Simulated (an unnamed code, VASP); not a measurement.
# MnAs in two plane-wave programs, part 2 of 2

One calculation is typed for both programs; each brings its own data sets and cutoff. How far apart do they land? The cell is taken from a series of VASP runs on this material, whose earlier steps may have relaxed, scaled or displaced it; both programs get it as it stands.

VASP 6.6.1 and the unnamed code.

So far: Set-up; VASP: relaxation of cell and atoms, PBE with D3(BJ), DFT+U.

## Step 3: unnamed code: relaxation of cell and atoms, PBE with D3(BJ), DFT+U

Level of this step: the unnamed code beside VASP: Kohn-Sham DFT, plane waves, PBE with D3(BJ), DFT+U (unnamed code).

The unnamed code runs on its default PAW (the set named soft_2) files.

The same cell, functional, mesh and smearing now go to the unnamed code, which takes its cutoff from its data sets.

input.yaml

```yaml
crystal:
  lattice:
    - [3.7619062128, 0.0, 0.0]
    - [-1.8809531064, 3.2579063469, 0.0]
    - [0.0, 0.0, 5.971021644]
  atoms:
    - { symbol: Mn, position: [0.0, 0.0, 0.0], spin: 4.0 }
    - { symbol: Mn, position: [0.0, 0.0, 0.5], spin: 4.0 }
    - { symbol: As, position: [0.3333333333, 0.6666666667, 0.25] }
    - { symbol: As, position: [0.6666666667, 0.3333333333, 0.75] }
hamiltonian:
  xc: pbe
  pseudopotentials: { kind: paw }
  dispersion: d3bj
  hubbard: { sites: [{ species: Mn, l: d, u_eff: 3.0 }] }
magnetization:
  spin_polarized: true
kpoints:
  mp_grid: { grid: [6, 6, 4] }
scf:
  occupations: { method: gaussian, width: 0.05 }
relax:
  f_tol: 0.01
  max_steps: 60
  cell: { stress_tol: 0.05 }
output:
  forces: true
  stress: true
```

The run is started by

```bash
dft run input.yaml --threads 4 --pin off --max-ram 9216MiB --backend cpu --events-out ev --progress --plain --runs-dir out
```

Numbers of over 12 decimals in the logs are rounded to 6 here.

Log:

```text
Mn: projections on atomic orbitals take those of the free atom [Ne] 3s2 3p6 3d5 4s2, of charge +0.00 (hamiltonian.pseudopotentials.projection_atoms); the dataset's partial waves leave at most 9.0e-7 of an orbital's norm unspanned inside its sphere
As: projections on atomic orbitals take those of the free atom [Ar] 3d10 4s2 4p3, of charge +0.00 (hamiltonian.pseudopotentials.projection_atoms); the dataset's partial waves leave at most 1.7e-6 of an orbital's norm unspanned inside its sphere
Engine: dft, aarch64-unknown-linux-gnu
Pseudopotentials: kind: paw
Pseudopotential: Mn, paw, valence charge 15, recommended cutoff 420 eV (normal), Mn.paw
Pseudopotential: As, paw, valence charge 15, recommended cutoff 420 eV (normal), As.paw
Functional definition: PBE
  parameter kappa = 0.804
  parameter beta = 0.066725
  exchange = pbe_x(kappa = kappa, mu = beta*pi^2/3)
  correlation = pbe_c(beta = beta)
Crystal: 4 atoms, lattice volume = 73.180 Å³
Basis set: ecut = 420 eV, 1411 PW (Γ), exchange–correlation on 54×54×80 points (8 copies of the dense FFT grid, shifted against one another)
Bands: 41, of which v1, the nominal top of the filled ones, is band 30 counted from 1 (29 counted from 0)
Symmetry: 24 space group operations
Space group: P63/mmc (ITA 194), of the structure as read, at distance tolerance 4.2e-5 Å
Magnetic group: BNS 194.263 (UNI 1493), of the structure as read, at distance tolerance 4.2e-5 Å
k-points: 21 of 144
Non-local potential: Mn, projectors of the file, l = 0: 3, l = 1: 2, l = 2: 3, l = 3: 1
Non-local potential: As, projectors of the file, l = 0: 2, l = 1: 2, l = 2: 3, l = 3: 1
PAW form: soft (Blöchl's): semilocal exchange-correlation on the pseudo side does not see the compensation charge
PAW one-centre angular grid: Mn, 590 points (default); XC on 64 Gauss nodes
PAW one-centre angular grid: As, 590 points (default); XC on 64 Gauss nodes
Initial density: superposition of atomic densities (chi_scale 0.1, normalization cell)
Starting moments: Σ|m| = 8 μB on 2 of 4 sites
Initial wavefunctions: pseudopotential atomic-orbital guess
Functional: x = pbe(κ = 0.804, μ = 0.219515), c = pbe(β = 0.066725)
iter 1 solved again at ethr=5.55e-4 eV; its pass at ethr=3.10e-3 eV (dr2=3.33e-1 eV) is discarded
SCF iter   1: F=—  HF=-17509.021873 eV  |F-HF|=—  |Δ(HF+E_count)|=         —  Δρ=3.53e-2 (↑3.53e-2 ↓2.54e-2)  dr2=3.35e-1  dr2_m=5.27e-1  M=7.933 μB ∫|m|=8.873 μB  β_m=1.00  ethr=5.55e-4  ⟨swp⟩=1.4  Hψ=7862  notcnv=0
preconditioner: auto → Kerker (q_TF=auto, 2.639 Å⁻¹)  [metal: Δε(μ)=0.024 eV  Ē_g=8.871 eV  σ=0.050 eV  W_gap=0.26  n_scr=22 (ndim 8)  ℏωp=21.3 eV  f_vac=0.000  D(μ)=1.28/eV (n_scr^D=2)]
spin=Collinear: Kerker preconditioning applied to the charge; magnetization (m = ρ↑ − ρ↓) channel mixes plain (no charge-response kernel on spin).
SCF iter   2: F=—  HF=-17509.223235 eV  |F-HF|=—  |Δ(HF+E_count)|=   2.01e-1  Δρ=9.88e-3 (↑9.88e-3 ↓9.53e-3)  dr2=1.88e-1  dr2_m=1.09e-2  M=7.949 μB ∫|m|=9.090 μB  β_m=1.00  ethr=5.55e-4  ⟨swp⟩=2.7  Hψ=2919  notcnv=0
SCF iter   3: F=—  HF=-17509.313881 eV  |F-HF|=—  |Δ(HF+E_count)|=   9.06e-2  Δρ=4.76e-3 (↑3.82e-3 ↓4.76e-3)  dr2=5.64e-2  dr2_m=8.17e-4  M=7.991 μB ∫|m|=9.166 μB  β_m=1.00  ethr=3.13e-4  ⟨swp⟩=2.2  Hψ=2288  notcnv=0  defer=11
SCF iter   4: F=—  HF=-17509.363319 eV  |F-HF|=—  |Δ(HF+E_count)|=   4.94e-2  Δρ=1.29e-3 (↑1.29e-3 ↓1.22e-3)  dr2=4.30e-3  dr2_m=2.56e-4  M=8.000 μB ∫|m|=9.187 μB  β_m=1.00  ethr=9.41e-5  ⟨swp⟩=2.0  Hψ=2557  notcnv=0  defer=25
SCF iter   5: F=—  HF=-17509.392407 eV  |F-HF|=—  |Δ(HF+E_count)|=   2.91e-2  Δρ=1.12e-3 (↑1.12e-3 ↓9.46e-4)  dr2=3.09e-3  dr2_m=7.12e-5  M=8.002 μB ∫|m|=9.192 μB  β_m=1.00  ethr=7.17e-6  ⟨swp⟩=2.0  Hψ=2549  notcnv=0  defer=25
SCF iter   6: F=—  HF=-17509.409963 eV  |F-HF|=—  |Δ(HF+E_count)|=   1.76e-2  Δρ=1.42e-3 (↑1.42e-3 ↓1.23e-3)  dr2=3.86e-3  dr2_m=3.06e-5  M=8.011 μB ∫|m|=9.204 μB  β_m=1.00  ethr=5.15e-6  ⟨swp⟩=2.0  Hψ=3333  notcnv=0  defer=25
SCF iter   7: F=—  HF=-17509.417314 eV  |F-HF|=—  |Δ(HF+E_count)|=   7.35e-3  Δρ=5.05e-4 (↑5.05e-4 ↓4.34e-4)  dr2=5.84e-5  dr2_m=1.17e-4  M=8.016 μB ∫|m|=9.205 μB  β_m=0.30  ethr=5.15e-6  ⟨swp⟩=2.5  Hψ=3206  notcnv=0  defer=25
Mixer restart at iter 7: flushing history
spin-set hold released at iteration 7 (site moments contracting): the magnetisation degrees of freedom join the quasi-Newton model from the next iteration; the mixer history was flushed
SCF iter   8: F=—  HF=-17509.421736 eV  |F-HF|=—  |Δ(HF+E_count)|=   4.42e-3  Δρ=5.51e-4 (↑5.51e-4 ↓3.94e-4)  dr2=7.85e-5  dr2_m=1.23e-4  M=8.021 μB ∫|m|=9.207 μB  β_m=0.65  ethr=9.74e-8  ⟨swp⟩=2.0  Hψ=2931  notcnv=0  defer=25
SCF iter   9: F=—  HF=-17509.426746 eV  |F-HF|=—  |Δ(HF+E_count)|=   5.01e-3  Δρ=2.72e-4 (↑1.22e-4 ↓2.72e-4)  dr2=8.02e-5  dr2_m=9.11e-6  M=8.035 μB ∫|m|=9.213 μB  β_m=0.63  ethr=9.74e-8  ⟨swp⟩=2.1  Hψ=3224  notcnv=0  defer=25
SCF iter  10: F=—  HF=-17509.426742 eV  |F-HF|=—  |Δ(HF+E_count)|=   4.12e-6  Δρ=1.36e-4 (↑1.36e-4 ↓1.17e-4)  dr2=2.64e-5  dr2_m=5.06e-6  M=8.036 μB ∫|m|=9.212 μB  β_m=0.76  ethr=9.74e-8  ⟨swp⟩=2.0  Hψ=2854  notcnv=0  defer=25
[...]
SCF iter   6: F=—  HF=-17509.391973 eV  |F-HF|=—  |Δ(HF+E_count)|=   3.76e-2  Δρ=6.66e-4 (↑6.66e-4 ↓6.50e-4)  dr2=8.13e-4  dr2_m=2.67e-5  M=8.038 μB ∫|m|=9.277 μB  β_m=1.00  ethr=3.38e-6  ⟨swp⟩=2.0  Hψ=3192  notcnv=0  defer=53
SCF iter   7: F=—  HF=-17509.411139 eV  |F-HF|=—  |Δ(HF+E_count)|=   1.92e-2  Δρ=2.54e-4 (↑1.76e-4 ↓2.54e-4)  dr2=7.50e-5  dr2_m=1.20e-5  M=8.040 μB ∫|m|=9.278 μB  β_m=1.00  ethr=1.35e-6  ⟨swp⟩=2.1  Hψ=2831  notcnv=0  defer=53
SCF iter   8: F=—  HF=-17509.420655 eV  |F-HF|=—  |Δ(HF+E_count)|=   9.52e-3  Δρ=2.25e-4 (↑2.25e-4 ↓2.02e-4)  dr2=1.14e-4  dr2_m=2.54e-6  M=8.041 μB ∫|m|=9.276 μB  β_m=0.30  ethr=1.25e-7  ⟨swp⟩=2.0  Hψ=2931  notcnv=0  defer=53
Mixer restart at iter 8: flushing history
spin-set hold released at iteration 8 (site moments contracting): the magnetisation degrees of freedom join the quasi-Newton model from the next iteration; the mixer history was flushed
SCF iter   9: F=—  HF=-17509.425669 eV  |F-HF|=—  |Δ(HF+E_count)|=   5.01e-3  Δρ=1.58e-4 (↑1.24e-4 ↓1.58e-4)  dr2=4.76e-5  dr2_m=2.46e-6  M=8.041 μB ∫|m|=9.276 μB  β_m=0.65  ethr=1.25e-7  ⟨swp⟩=2.2  Hψ=2937  notcnv=0  defer=53
SCF iter  10: F=—  HF=-17509.430712 eV  |F-HF|=—  |Δ(HF+E_count)|=   5.04e-3  Δρ=1.53e-4 (↑1.16e-4 ↓1.53e-4)  dr2=4.91e-5  dr2_m=1.59e-6  M=8.042 μB ∫|m|=9.273 μB  β_m=0.60  ethr=7.93e-8  ⟨swp⟩=2.0  Hψ=2964  notcnv=0  defer=53
SCF iter  11: F=—  HF=-17509.430706 eV  |F-HF|=—  |Δ(HF+E_count)|=   5.53e-6  Δρ=6.28e-5 (↑6.28e-5 ↓5.96e-5)  dr2=3.22e-6  dr2_m=1.37e-6  M=8.042 μB ∫|m|=9.273 μB  β_m=0.76  ethr=7.93e-8  ⟨swp⟩=2.7  Hψ=2877  notcnv=0  defer=53
SCF iter  12: F=—  HF=-17509.430709 eV  |F-HF|=—  |Δ(HF+E_count)|=   2.84e-6  Δρ=3.15e-5 (↑1.11e-5 ↓3.15e-5)  dr2=1.14e-6  dr2_m=1.70e-7  M=8.042 μB ∫|m|=9.273 μB  β_m=0.88  ethr=5.36e-9  ⟨swp⟩=2.0  Hψ=2832  notcnv=0  defer=53
SCF iter  13: F=—  HF=-17509.430710 eV  |F-HF|=—  |Δ(HF+E_count)|=   5.83e-7  Δρ=1.48e-5 (↑1.48e-5 ↓5.40e-6)  dr2=1.56e-7  dr2_m=2.71e-8  M=8.042 μB ∫|m|=9.273 μB  β_m=0.75  ethr=1.91e-9  ⟨swp⟩=2.0  Hψ=2649  notcnv=0  defer=53
SCF iter  14: F=-17509.430710 eV  HF=-17509.430710 eV  |F-HF|=1.55e-9  |Δ(HF+E_count)|=   1.01e-7  Δρ=3.46e-6 (↑3.46e-6 ↓2.11e-6)  dr2=2.06e-8  dr2_m=1.07e-9  M=8.042 μB ∫|m|=9.273 μB  ethr=1.67e-10  ⟨swp⟩=3.0  Hψ=4010  notcnv=0
WARN: dispersion: an atom stands within reach of a switch of its C6 between two reference coordination numbers of its element: through that C6 alone, e_disp changes by 0.025 eV or more while the distances to its neighbours run over a stretch of 0.05 Å that contains this geometry (sites counted from 0 in the run's list of atoms or, in a supercell that it derives, in that cell's: here a list of 4) — site 0 (Mn): coordination number 6.014 (about 5.65 to 6.38 with every neighbour 0.05 Å farther or nearer), switch near 5.763 between the references 9.885 (weight 1.00) and 1.641 (weight 0.00), e_disp changing by some 0.27 eV; [rest of the remark cut]
SCF 1 converged in 14 iterations: F = -17509.430710 eV  dr2 = 2.06e-8
a single-point calculation of the run's input, under the relaxation's own `scf.mixing.negative_modes` where the relaxation goes by `scf.lower_state_search: light` itself or types `scf.max_iter`, was made at the relaxed geometry, from the atoms, in 14 SCF iterations in all. It converged +0.0 meV from the relaxation's final energy, with moments (4.10, 4.10, -0.23, -0.23 Bohr magnetons, atom by atom), which does not count as lower, and the relaxation's result stands. No further magnetic order was relaxed to its end, and one can end lower (see `relax.adjacent_minimum`).
SCF converged after 7 iterations
Magnetization: 8.0416 μB (34.0208 up, 25.9792 down)
Absolute magnetization: 9.2699 μB (∫|ρ↑−ρ↓|, with the PAW one-centre terms)
Spin contamination: 0.6069 ħ² per cell (⟨S²⟩ above its minimum at these occupations)
Per-site moments (μB) at R_I (Å): [(4.102934, 1.092438), (4.102934, 1.092438), (-0.227145, 1.092438), (-0.227145, 1.092438)]
Free energy (F): -17509.430710 eV
Harris-Foulkes:  -17509.430710 eV  (|F-HF|=3.64e-12)
Internal energy: -17509.429497 eV  (E = F + TS)
E sigma→0 (E₀):  -17509.430103 eV
Entropy (-TS):   -0.001213 eV (-0.303 meV/atom)
Fermi energy:    12.047039 eV
--- Per-component energies (eV) ---
  E_band       = -1008.303591
  E_kinetic    = 805.070129
  E_local      = -7454.254222  (includes V_loc(G=0)·N_el)
  E_nonlocal   = -841.714328
  E_hartree    = 3543.133574
  E_xc         = -382.026085
  E_vxc        = -444.396689  (∫ρ·V_xc dr)
  E_hubbard    = 1.831930  (on-site DFT+U / exact-exchange correction)
  E_vhub       = -12.564922  (the Hubbard potential's part of the band-sum identity)
  E_paw        = -6279.908726  (= ΣΔE_a)
  E_vpaw       = -146.710562  (= ΣTr[D̂ρ^β])
  E_aug_tail   = -0.000004  (compensation charges beyond the density's cutoff)
  E_ewald      = -6900.208945
  E_disp       = -1.352821  (pairwise vdW)
  E_smearing   = -0.001213  (= −TS)
  E_closure    = 0.000000  (closes the sum)
  Σ components = -17509.430710   (vs F -17509.430710, Δ=0.00e0)
--- Forces (eV/Å), atoms counted from 1 ---
  atom   1  Mn    -0.00000000    -0.00000000    -0.00000000
  atom   2  Mn     0.00000000    -0.00000000     0.00000000
  atom   3  As    -0.00000000     0.00000000     0.00000000
  atom   4  As     0.00000000    -0.00000000     0.00000000
  max |Σ_I F_I| component: 5.78e-19 eV/Å
--- Stress (GPa, compression-positive) ---
       -0.001382      -0.000000       0.000000
        0.000000      -0.001382       0.000000
        0.000000       0.000000       0.001195
  P = ⅓ Tr σ = -0.0005 GPa (-0.005 kbar)
--- Relaxed structure (3 steps of the walk, 3 accepted, 1 SCFs on fresh bases) ---
  F+E_penalty+E_count = -17509.43070963 eV   max|allowed force component| = 3.614e-18 eV/Å   (the final SCF, on the basis selected at the relaxed cell)
  cell:  # Å, volume = 74.2578 Å³
    - [3.780566, 0.0, 0.0]
    - [-1.890283, 3.274066, 0.0]
    - [0.0, 0.0, 5.999262]
  atoms:
    - { symbol: Mn, position: [0, 0, 0] }
    - { symbol: Mn, position: [0, 0, 0.500000] }
    - { symbol: As, position: [0.333333, 0.666667, 0.250000] }
    - { symbol: As, position: [0.666667, 0.333333, 0.750000] }
```

Elapsed: 9.4 s, on 4 threads of Arm Neoverse V2, shared host; peak memory 0.52 GiB.

## Step 4: Differences

Known differences besides the potentials themselves: U acts on the PAW sphere in VASP and on atomic orbitals in the unnamed code, so only states and trends compare; both relaxations stop at a tolerance, which leaves soft axes loose, and VASP keeps its plane-wave basis; the data sets hold 60 valence electrons in the unnamed code (default PAW (the set named soft_2) files) and 36 in VASP; the cutoff is 420 eV in the unnamed code and 400 eV in VASP; the unnamed code adds a Pulay correction to the stress that steers its cell, VASP none; site moments are counted in spheres of each program's own size. Total energies have different zeros and are not compared.

Compared:

```csv
quantity,unnamed code,VASP,difference
volume (Å³),74.26,73.18,+1.47 %
"edge a after relaxation, in the typed setting (Å)",3.781,3.762,+0.50 %
"edge c after relaxation, in the typed setting (Å)",5.999,5.971,+0.47 %
total moment (μB),8.04,7.99,+0.05
moment on Mn1 (μB),4.10,4.13,-0.03
moment on Mn2 (μB),4.10,4.13,-0.03
moment on As3 (μB),-0.23,-0.20,-0.03
moment on As4 (μB),-0.23,-0.20,-0.03
```

The walks stopped with 0.00 GPa left in the unnamed code and 0.01 GPa in VASP; each walk ends within a tolerance, so the volume difference is uncertain by about these residues over the bulk modulus, most in soft cells.

## Step 5: Summary of results

| Item | Value |
| --- | --- |
| difference in volume (relaxation of cell and atoms, PBE with D3(BJ), DFT+U) | 1.5 % |

The difference in volume is 1.5 % (relaxation of cell and atoms, PBE with D3(BJ), DFT+U). How closely two codes agree says nothing of how well the functional describes the real material.

[Lines on the potential files, build, host, timing and source positions are cut from VASP's logs without a mark.]

[Logs are printed without paths, hosts, clocks, repeated set-up lines and the standing remarks that a program may print on its own settings, such as how far it seeks lower states.]

[Hosts, paths, dates, database ids (printed as entryN), source tags and the programs' standing remarks are cut or masked in the printed files.]
